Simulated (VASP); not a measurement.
# Lattice of CuAu3 across functionals and dispersion corrections, part 3 of 3

How close do the usual functionals, with and without dispersion, come to the cell of CuAu3? The start is a cell from a database of measured crystal structures.

VASP 6.6.1, plane waves and PAW; the level of theory is named at each step.

Still holding for the runs below: The k-mesh is coarse for a metal.

So far. Step 3 (Relaxation with LDA): It ends at 15.34 Å³/atom, -2.7 % from the start, with 0.05 GPa left. The conventional cell has a = 3.944 Å. Step 4 (Relaxation with PBE): It ends at 16.63 Å³/atom, +5.5 % from the start, with 0.08 GPa left. The conventional cell has a = 4.052 Å.

### Step 5. Relaxation with r2SCAN (continued)

Level of this step: r2SCAN; plane waves and PAW (Cu, Au) (VASP).

OUTCAR, selected parts (step 5):

```text
  Total       -0.0282008     -0.0282008     -0.0282008      0.0000000      0.0000000      0.0000000
  in kB       -0.6950087     -0.6950087     -0.6950087      0.0000000      0.0000000      0.0000000
  external PRESSURE =      -0.6950087 kB  Pullay stress =       0.0000000 kB

 POSITION                                       TOTAL-FORCE (eV/Angst)
 -----------------------------------------------------------------------------------
      0.00000      0.00000      0.00000         0.000000      0.000000      0.000000
     -0.00000      2.01047      2.01047        -0.000000     -0.000000      0.000000
      2.01047     -0.00000      2.01047         0.000000     -0.000000      0.000000
      2.01047      2.01047      0.00000         0.000000      0.000000      0.000000
 -----------------------------------------------------------------------------------
    total drift:                                0.000000      0.000000     -0.000000

  FREE ENERGIE OF THE ION-ELECTRON SYSTEM (eV)
  ---------------------------------------------------
  free  energy   TOTEN  =      -162.5935532215 eV

  energy  without entropy=     -162.5677751043  energy(sigma->0) =     -162.58066416

[... 2 parts as in an earlier step ...]

[... 2 further parts left out ...]
[key lines of the parts left out:]
E-fermi :   8.6015
```

The steps of the relaxation:

```tsv
step	energy less that of the first step (eV)	largest force (eV/Å)	pressure (GPa)	volume (Å³)
1	0.0000	0.0000	4.73	63.04
2	0.0092	0.0000	-4.82	67.39
3	-0.0278	0.0000	-0.07	65.01
```

```tsv
conventional cell, symmetrised	before	after	change
a (Å)	3.980	4.021	+1.0 %
b (Å)	3.980	4.021	+1.0 %
c (Å)	3.980	4.021	+1.0 %
volume (Å³/atom)	15.76	16.25	+3.1 %
```

The relaxed structure:

```
Cu Au
1.0
     4.02094    0.00000    0.00000
     0.00000    4.02094    0.00000
     0.00000    0.00000    4.02094
Cu Au
1 3
Direct
  0.00000 0.00000 0.00000
  0.00000 0.50000 0.50000
  0.50000 0.00000 0.50000
  0.50000 0.50000 0.00000
```

It ends at 16.25 Å³/atom, +3.1 % from the start, with -0.07 GPa left. The conventional cell has a = 4.021 Å.

### Step 6. Relaxation with PBEsol + D3(BJ)

This step: PBEsol with D3(BJ); plane waves and PAW (Cu, Au) (VASP 6.6.1).

A dispersion term adds the long-range attraction that semilocal functionals lack. D3 with Becke-Johnson damping keeps a finite attraction at short range.

The input, INCAR:

```
SYSTEM = CuAu3
PREC = Accurate
ENCUT = 520
EDIFF = 1E-06
NELM = 100
ISMEAR = -1
SIGMA = 0.05
LREAL = .FALSE.
ALGO = Normal
GGA = PS
IVDW = 12
NBANDS = 28
LASPH = .TRUE.
LORBIT = 11
LWAVE = .FALSE.
LCHARG = .FALSE.
KPAR = 2
IBRION = 2
NSW = 60
ISIF = 3
EDIFFG = -0.01
```

The input, POSCAR:

```
CuAu3
1.0
    3.9800000000      0.0000000000      0.0000000000
    0.0000000000      3.9800000000      0.0000000000
    0.0000000000      0.0000000000      3.9800000000
Cu Au
1 3
Direct
    0.0000000000      0.0000000000      0.0000000000
    0.0000000000      0.5000000000      0.5000000000
    0.5000000000      0.0000000000      0.5000000000
    0.5000000000      0.5000000000      0.0000000000
```

The input, KPOINTS:

```
Automatic mesh
0
Gamma
5 5 5
0 0 0
```

Potentials, in the order of the species: Cu and Au (PBE family, release 64).

Command:

```
mpirun -np 2 vasp_std
```

Output:

```text
[banner, memory and clock lines left out]
running    2 mpi-ranks, on    1 nodes
[...]
[... a notice as in an earlier step ...]

 LDA part: xc-table for (Slater+PW92), standard interpolation
 POSCAR, INCAR and KPOINTS ok, starting setup
[...]
entering main loop
       N       E                     dE             d eps       ncg     rms          rms(c)
[... 14 cycles as in an earlier step ...]
   1 F= -.18476410E+02 E0= -.18461106E+02  d E =-.184764E+02
[... from here on, the cycles between the ionic steps are left out ...]
   2 F= -.18400527E+02 E0= -.18390783E+02  d E =0.758836E-01
   3 F= -.18533205E+02 E0= -.18519080E+02  d E =-.567949E-01
   4 F= -.18533199E+02 E0= -.18519159E+02  d E =-.567889E-01
   5 F= -.18533203E+02 E0= -.18519084E+02  d E =-.378455E-05
 trial-energy change:   -0.000004  1 .order   -0.000012   -0.000060    0.000037
 step:   0.4409(harm=  0.5484)  dis= 0.00000  next Energy=   -18.533213 (dE=-0.141E-04)
 reached required accuracy - stopping structural energy minimisation
```

Elapsed: 58 s, on 2 MPI ranks of Intel Xeon Platinum 8488C (Sapphire Rapids), shared host; peak memory 0.37 GiB; 1.7 min of CPU time.

Parts of OUTCAR (step 6):

```text
 Edisp (eV)   -2.50710

 Edisp (eV)   -2.50356

  Total      -0.02664    -0.02664    -0.02664    -0.00000    -0.00000    -0.00000
  in kB      -0.70486    -0.70486    -0.70486    -0.00000    -0.00000    -0.00000
  external pressure =       -0.70 kB  Pullay stress =        0.00 kB

 POSITION                                       TOTAL-FORCE (eV/Angst)
 -----------------------------------------------------------------------------------
      3.92687      0.00000      3.92687         0.000000      0.000000      0.000000
      0.00000      1.96343      1.96343        -0.000000     -0.000000      0.000000
      1.96343      3.92687      1.96343        -0.000000     -0.000000      0.000000
      1.96343      1.96343     -0.00000        -0.000000     -0.000000      0.000000
 -----------------------------------------------------------------------------------
    total drift:                                0.000000      0.000000     -0.000000

  FREE ENERGIE OF THE ION-ELECTRON SYSTEM (eV)
  ---------------------------------------------------
  free  energy   TOTEN  =       -18.5332029205 eV

  energy  without entropy=      -18.5049644233  energy(sigma->0) =      -18.51908367

[... 2 parts as in an earlier step ...]

[... 2 further parts left out ...]
[key lines of the parts left out:]
E-fermi :   9.6771
```

Dispersion corrections of this kind ignore metallic screening and tend to overbind metals.

It ends at 15.14 Å³/atom, -4.0 % from the start, with -0.07 GPa left. The conventional cell has a = 3.927 Å. Against plain PBEsol, the dispersion term moves a by -1.2 %.

### Step 7. The cells as a table

This step: relaxed cells at several levels; plane waves and PAW (VASP 6.6.1).

This step runs nothing: it gathers the runs above.

Lengths are those of the conventional cell; cost is the wall time of each run, as given at its step, times its ranks, without the set-up around it. Results by level, by row:

```tsv
level	volume (Å³/atom)	change from the start (%)	a (Å)	cost (core minutes)
PBEsol	15.7	-0.4	3.975	1.27
LDA	15.34	-2.7	3.944	1.17
PBE	16.63	5.5	4.052	1.8
r2SCAN	16.25	3.1	4.021	4.57
PBEsol + D3(BJ)	15.14	-4	3.927	1.93
```

### Step 8. Outcome

| Item | Value |
| --- | --- |
| volume, PBEsol | 15.70 Å³/atom |
| volume, LDA | 15.34 Å³/atom |
| volume, PBE | 16.63 Å³/atom |
| volume, r2SCAN | 16.25 Å³/atom |
| volume, PBEsol + D3(BJ) | 15.14 Å³/atom |

What this shows: For CuAu3 the levels give volumes between 15.14 Å³/atom (PBEsol + D3(BJ)) and 16.63 Å³/atom (PBE), a spread of 9.9 %, while the cost of the finished runs spans a factor of 3.9. Against the volume of the start, a cell from experiment, PBEsol comes nearest (-0.4 %) and PBE lies farthest (+5.5 %); thermal expansion is in that cell alone. Within 2 % of it: PBEsol. The costs hold the number of ionic steps as well as the price of the functional. Adding D3(BJ) to PBEsol changes the volume by -3.6 % (a by -1.2 %). Pairwise corrections of the D and TS kind ignore the screening in a metal, so they may overbind here. Within 0.02 Å all end in space group Pm-3m; the runs can't lower the symmetry of the start. The k-sampling is coarse for a metal, so the Fermi level, pressures and the shape of the cell carry errors. Spin-orbit coupling is left out. Each is a single relaxation on the plane waves of the start cell, so larger changes of volume carry a basis-set error that was not tested here. Zero-point and thermal expansion are not included.

[Lines on the potential files, build, host, timing and source positions are cut from VASP's logs without a mark.]

[Logs are printed without paths, hosts, clocks, repeated set-up lines and the standing remarks that a program may print on its own settings, such as how far it seeks lower states.]

[Hosts, paths, dates, database ids (printed as entryN), source tags and the programs' standing remarks are cut or masked in the printed files.]

[A measured line is paired with the nearest computed mode of its activity, which favours agreement.]

[In band tables of VASP the shares of atoms and orbitals are scaled to a sum of 1 inside the atoms' spheres.]
